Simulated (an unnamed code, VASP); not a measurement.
# TiSi2 in two plane-wave programs, part 2 of 2

Aim: how closely do two programs agree when they are given the same cell, functional and k mesh? Of the first pair: The structure shown is the end of the unnamed-code relaxation below.

VASP 6.6.1 and the unnamed code.

So far. Step 3 (VASP: single point, PBEsol, cell relaxed in part, pair …): The run ends at a pressure of 6.23 GPa, with forces up to 7.5e-4 eV/Å.

**5. The unnamed code: relaxation, PBEsol**

Level of this step: the unnamed code beside VASP: Kohn-Sham DFT, plane waves, PBEsol (unnamed code).

This run makes the geometry at which the two programs are then compared. The cell compared in this pair holds 81.77 Å³, against 80.10 Å³ for the pair before.

The structure compared here is the end of the unnamed-code relaxation.

The input, input.yaml:

```yaml
crystal:
  lattice:
    - [1.745857755, -6.6288921029, 0.0]
    - [1.745857755, 6.6288921029, 0.0]
    - [0.0, 0.0, 3.5325695915]
  atoms:
    - { symbol: Si, position: [0.56003984, 0.43996016, 0.75] }
    - { symbol: Si, position: [0.43996016, 0.56003984, 0.25] }
    - { symbol: Si, position: [0.2496421621, 0.7503578379, 0.75] }
    - { symbol: Si, position: [0.7503578379, 0.2496421621, 0.25] }
    - { symbol: Ti, position: [0.8975314838, 0.1024685162, 0.75] }
    - { symbol: Ti, position: [0.1024685162, 0.8975314838, 0.25] }
kpoints:
  mp_grid: { grid: [12, 12, 12] }
hamiltonian:
  xc: pbesol
  pseudopotentials: { kind: paw, paw: { folder: soft_1 }, xc_functional: pbe }
scf:
  occupations: { method: methfessel_paxton, width: 0.2 }
output:
  forces: true
  stress: true
  eigenvalues: true
relax:
  adjacent_minimum: "off"
  f_tol: 0.001
  max_steps: 60
  cell: { stress_tol: 0.01, fix: [volume] }
```

On the command line:

```console
$ dft run input.yaml --threads 8 --pin off --max-ram 16384MiB --backend cpu --events-out ev --progress --plain --runs-dir out
```

Numbers of over 12 decimals in the logs are rounded to 6 here.

The log of the run:

```text
[...]
Crystal: 6 atoms, lattice volume = 81.766 Å³
Basis set: ecut = 420 eV, 1589 PW (Γ), exchange–correlation on 96×96×48 points (8 copies of the dense FFT grid, shifted against one another)
Bands: 26, of which v1, the nominal top of the filled ones, is band 20 counted from 1 (19 counted from 0)
Symmetry: 8 space group operations
[...]
k-points: 301 of 1728
[...]
cell:  # Å, volume = 81.7656 Å³
    - [1.747989, -6.608340, 0.0]
    - [1.747989, 6.608340, 0.0]
    - [0.0, 0.0, 3.539236]
  atoms:
    - { symbol: Si, position: [0.560556, 0.439444, 0.750000] }
    - { symbol: Si, position: [0.439444, 0.560556, 0.250000] }
    - { symbol: Si, position: [0.249570, 0.750430, 0.750000] }
    - { symbol: Si, position: [0.750430, 0.249570, 0.250000] }
    - { symbol: Ti, position: [0.897943, 0.102057, 0.750000] }
    - { symbol: Ti, position: [0.102057, 0.897943, 0.250000] }
[key lines of the parts left out:]
SCF converged after 5 iterations
Free energy (F): -7437.795376 eV
Fermi energy:    13.444301 eV
P = ⅓ Tr σ = 2.9004 GPa (29.004 kbar)
```

It took 21 s on 8 threads of Arm Neoverse V2, shared host; peak memory 0.86 GiB.

**6. VASP: single point, PBEsol, cell relaxed in part, pair 2**

The same cell, functional, mesh and smearing now go to VASP, with its own data sets.

The input, INCAR:

```
SYSTEM = TiSi2
PREC = Accurate
ENCUT = 500
EDIFF = 1E-06
NELM = 120
ISMEAR = 1
SIGMA = 0.2
LREAL = .FALSE.
ALGO = Normal
GGA = PS
NBANDS = 26
LASPH = .TRUE.
LORBIT = 11
LWAVE = .FALSE.
LCHARG = .FALSE.
ISIF = 2
GGA_COMPAT = .FALSE.
KPAR = 2
```

The input, POSCAR:

```
TiSi2
1.0
    1.7479889583     -6.6083397694      0.0000000000
    1.7479889583      6.6083397694      0.0000000000
    0.0000000000      0.0000000000      3.5392356796
Si Ti
4 2
Direct
    0.5605559934      0.4394440066      0.7500000000
    0.4394440066      0.5605559934      0.2500000000
    0.2495696691      0.7504303309      0.7500000000
    0.7504303309      0.2495696691      0.2500000000
    0.8979433292      0.1020566708      0.7500000000
    0.1020566708      0.8979433292      0.2500000000
```

The input, KPOINTS:

```
Automatic mesh
0
Gamma
12 12 12
0 0 0
```

The projector-augmented-wave data sets are Si and Ti_sv (PBE family, release 64).

On the command line:

```console
$ mpirun -np 2 vasp_std
```

The log of the run:

```text
[banner, memory and clock lines left out]
running    2 mpi-ranks, on    1 nodes
[...]
[... a notice as in an earlier step ...]

 LDA part: xc-table for (Slater+PW92), standard interpolation
 POSCAR, INCAR and KPOINTS ok, starting setup
[...]
entering main loop
       N       E                     dE             d eps       ncg     rms          rms(c)
DAV:   1     0.382885415813E+03    0.38289E+03   -0.18802E+04 15660   0.159E+03
DAV:   2     0.118540484495E+01   -0.38170E+03   -0.37525E+03 15698   0.460E+02
DAV:   3    -0.440128844696E+02   -0.45198E+02   -0.44560E+02 27176   0.130E+02
DAV:   4    -0.472805556664E+02   -0.32677E+01   -0.32508E+01 21582   0.325E+01
[...]
DAV:  12    -0.436741061979E+02    0.46927E-05   -0.18514E-04 23218   0.101E-01    0.103E-02
DAV:  13    -0.436741050197E+02    0.11781E-05   -0.11029E-05 20792   0.294E-02    0.346E-03
DAV:  14    -0.436741049645E+02    0.55213E-07   -0.11066E-06 13488   0.842E-03
   1 F= -.43674105E+02 E0= -.43674041E+02  d E =-.191136E-03
```

From OUTCAR (step 6):

```text
  Total        1.5591999      1.5282599      1.5700274      0.0000000      0.0000000      0.0000000
  in kB       30.5521556     29.9458938     30.7643167      0.0000000      0.0000000      0.0000000
  external PRESSURE =      30.4207887 kB  Pullay stress =       0.0000000 kB

 POSITION                                       TOTAL-FORCE (eV/Angst)
 -----------------------------------------------------------------------------------
      1.74799     -0.80035      2.65443         0.000000     -0.000161      0.000000
      1.74799      0.80035      0.88481         0.000000      0.000161      0.000000
      1.74799      3.30986      2.65443         0.000000      0.000149      0.000000
      1.74799     -3.30986      0.88481         0.000000     -0.000149     -0.000000
      1.74799     -5.25949      2.65443         0.000000     -0.001033     -0.000000
      1.74799      5.25949      0.88481         0.000000      0.001033     -0.000000
 -----------------------------------------------------------------------------------
    total drift:                                0.000000      0.000000     -0.000000

  FREE ENERGIE OF THE ION-ELECTRON SYSTEM (eV)
  ---------------------------------------------------
  free  energy   TOTEN  =       -43.6741049645 eV

  energy  without entropy=      -43.6739138282  energy(sigma->0) =      -43.67404125

[... 1 part as in an earlier step ...]

[... 2 further parts left out ...]
[key lines of the parts left out:]
E-fermi :  10.9804
```

The run ends at a pressure of 3.04 GPa, with forces up to 0.0010 eV/Å.

**7. Side by side**

The two programs side by side:

| quantity | unnamed code | VASP | difference |
| --- | --- | --- | --- |
| pressure (GPa) | 2.90 | 3.04 | -0.14 |

**8. The unnamed code: relaxation, PBEsol**

The two programs are compared at the cell with which this relaxation starts, whose forces are those of its first step. The cell compared in this pair holds 82.60 Å³, against 81.77 Å³ for the pair before.

The structure compared here is the start of the unnamed-code relaxation; VASP solves that cell, so the two are compared at the walk's first step.

input.yaml, the sections that differ from step 5:

```yaml
crystal:
  lattice:
    - [1.7630226531, -6.5546208957, 0.0]
    - [1.7630226531, 6.5546208957, 0.0]
    - [0.0, 0.0, 3.5739146839]
  atoms:
    - { symbol: Si, position: [0.5627201118, 0.4372798882, 0.75] }
    - { symbol: Si, position: [0.4372798882, 0.5627201118, 0.25] }
    - { symbol: Si, position: [0.2493568574, 0.7506431426, 0.75] }
    - { symbol: Si, position: [0.7506431426, 0.2493568574, 0.25] }
    - { symbol: Ti, position: [0.8994596881, 0.1005403119, 0.75] }
    - { symbol: Ti, position: [0.1005403119, 0.8994596881, 0.25] }
# kpoints, hamiltonian, scf, output, relax: as in step 5
```

On the command line:

```console
$ dft run input.yaml --threads 8 --pin off --max-ram 16384MiB --backend cpu --events-out ev --progress --plain --runs-dir out
```

The log of the run:

```text
[...]
Crystal: 6 atoms, lattice volume = 82.600 Å³
Basis set: ecut = 420 eV, 1607 PW (Γ), exchange–correlation on 96×96×48 points (8 copies of the dense FFT grid, shifted against one another)
Bands: 26, of which v1, the nominal top of the filled ones, is band 20 counted from 1 (19 counted from 0)
Symmetry: 8 space group operations
[...]
k-points: 301 of 1728
[...]
cell:  # Å, volume = 82.5999 Å³
    - [1.752861, -6.640993, 0.0]
    - [1.752861, 6.640993, 0.0]
    - [0.0, 0.0, 3.547883]
  atoms:
    - { symbol: Si, position: [0.560298, 0.439702, 0.750000] }
    - { symbol: Si, position: [0.439702, 0.560298, 0.250000] }
    - { symbol: Si, position: [0.249605, 0.750395, 0.750000] }
    - { symbol: Si, position: [0.750395, 0.249605, 0.250000] }
    - { symbol: Ti, position: [0.897741, 0.102259, 0.750000] }
    - { symbol: Ti, position: [0.102259, 0.897741, 0.250000] }
[key lines of the parts left out:]
SCF converged after 5 iterations
Free energy (F): -7437.806571 eV
Fermi energy:    13.284805 eV
P = ⅓ Tr σ = 1.4120 GPa (14.120 kbar)
```

Wall time 29 s (8 threads of Arm Neoverse V2, shared host); peak memory 0.86 GiB.

**9. VASP: single point, PBEsol, start cell, pair 3**

The same cell, functional, mesh and smearing now go to VASP, with its own data sets.

Changes to INCAR since step 6:

```diff
@@ -2,3 +2,3 @@
 PREC = Accurate
-ENCUT = 500
+ENCUT = 400
 EDIFF = 1E-06
```

The input, POSCAR:

```
TiSi2
1.0
    1.7630230000     -6.5546210000      0.0000000000
    1.7630230000      6.5546210000      0.0000000000
    0.0000000000      0.0000000000      3.5739150000
Si Ti
4 2
Direct
    0.5627201024      0.4372798976      0.7500000000
    0.4372798976      0.5627201024      0.2500000000
    0.2493568278      0.7506431722      0.7500000000
    0.7506431722      0.2493568278      0.2500000000
    0.8994597094      0.1005402906      0.7500000000
    0.1005402906      0.8994597094      0.2500000000
```

KPOINTS is that of step 6.

On the command line:

```console
$ mpirun -np 2 vasp_std
```

The log of the run:

```text
[... set-up lines as in an earlier step ...]
 entering main loop
       N       E                     dE             d eps       ncg     rms          rms(c)
DAV:   1     0.344740493576E+03    0.34474E+03   -0.16597E+04 15668   0.137E+03
DAV:   2    -0.268923211622E+01   -0.34743E+03   -0.34118E+03 15748   0.418E+02
DAV:   3    -0.444418643543E+02   -0.41753E+02   -0.41237E+02 27726   0.122E+02
DAV:   4    -0.472821396523E+02   -0.28403E+01   -0.28267E+01 20932   0.294E+01
[...]
DAV:  11    -0.436567186498E+02    0.11638E-03   -0.21086E-03 21198   0.333E-01    0.282E-02
DAV:  12    -0.436567104327E+02    0.82172E-05   -0.13933E-04 21892   0.860E-02    0.709E-03
DAV:  13    -0.436567100162E+02    0.41647E-06   -0.48500E-06 18962   0.199E-02
   1 F= -.43656710E+02 E0= -.43656918E+02  d E =0.624144E-03
```

Parts of OUTCAR (step 9):

```text
  Total        0.0572759      1.0809403     -0.6093183      0.0000000      0.0000000      0.0000000
  in kB        1.1109705     20.9668177    -11.8188444      0.0000000      0.0000000      0.0000000
  external PRESSURE =       3.4196479 kB  Pullay stress =       0.0000000 kB

 POSITION                                       TOTAL-FORCE (eV/Angst)
 -----------------------------------------------------------------------------------
      1.76302     -0.82221      2.68044         0.000000      0.282206     -0.000000
      1.76302      0.82221      0.89348         0.000000     -0.282206     -0.000000
      1.76302      3.28574      2.68044         0.000000     -0.020402      0.000000
      1.76302     -3.28574      0.89348         0.000000      0.020402      0.000000
      1.76302     -5.23661      2.68044         0.000000      0.232178      0.000000
      1.76302      5.23661      0.89348         0.000000     -0.232178      0.000000
 -----------------------------------------------------------------------------------
    total drift:                               -0.000000     -0.000000     -0.000000

  FREE ENERGIE OF THE ION-ELECTRON SYSTEM (eV)
  ---------------------------------------------------
  free  energy   TOTEN  =       -43.6567100162 eV

  energy  without entropy=      -43.6573341599  energy(sigma->0) =      -43.65691806

[... 1 part as in an earlier step ...]

[... 2 further parts left out ...]
[key lines of the parts left out:]
E-fermi :  10.8779
```

The run ends at a pressure of 0.34 GPa, with forces up to 0.28 eV/Å.

**10. Differences**

What differs besides the data sets and the points named for the pairs above, as far as they apply: the cutoff is 420 eV in the unnamed code and 400 eV in VASP. Total energies have different zeros and are not compared.

Forces (eV/Å; atoms numbered as in POSCAR):

```
atom       unnamed x, y, z          VASP x, y, z
 Si1   0.000, 0.281, 0.000   0.000, 0.282, 0.000
 Si2  0.000, -0.281, 0.000  0.000, -0.282, 0.000
 Si3  0.000, -0.020, 0.000  0.000, -0.020, 0.000
 Si4   0.000, 0.020, 0.000   0.000, 0.020, 0.000
 Ti5   0.000, 0.231, 0.000   0.000, 0.232, 0.000
 Ti6  0.000, -0.231, 0.000  0.000, -0.232, 0.000
```

The forces differ by 0.4 meV/Å r.m.s., which is 0.3 % of the r.m.s. force of 0.122 eV/Å (both taken over all components).

**11. Results**

| Quantity | Value |
| --- | --- |
| difference in pressure (single point, PBEsol, cell relaxed in part, pair 1) | -0.11 GPa |
| difference in pressure (single point, PBEsol, cell relaxed in part, pair 2) | -0.14 GPa |
| r.m.s. force difference (single point, PBEsol, start cell, pair 3) | 0.41 meV/Å |

What this shows: The difference in pressure is -0.14 GPa (single point, PBEsol, cell relaxed in part, pair 2), within the 1 GPa picked in this series as the mark of a large difference. 3 further pairs of this series are not shown here. How closely two codes agree says nothing of how well the functional describes the real material.

[Lines on the potential files, build, host, timing and source positions are cut from VASP's logs without a mark.]

[Logs are printed without paths, hosts, clocks, repeated set-up lines and the standing remarks that a program may print on its own settings, such as how far it seeks lower states.]

[Hosts, paths, dates, database ids (printed as entryN), source tags and the programs' standing remarks are cut or masked in the printed files.]

[VASP runs that did not converge can be left out without a line of their own.]
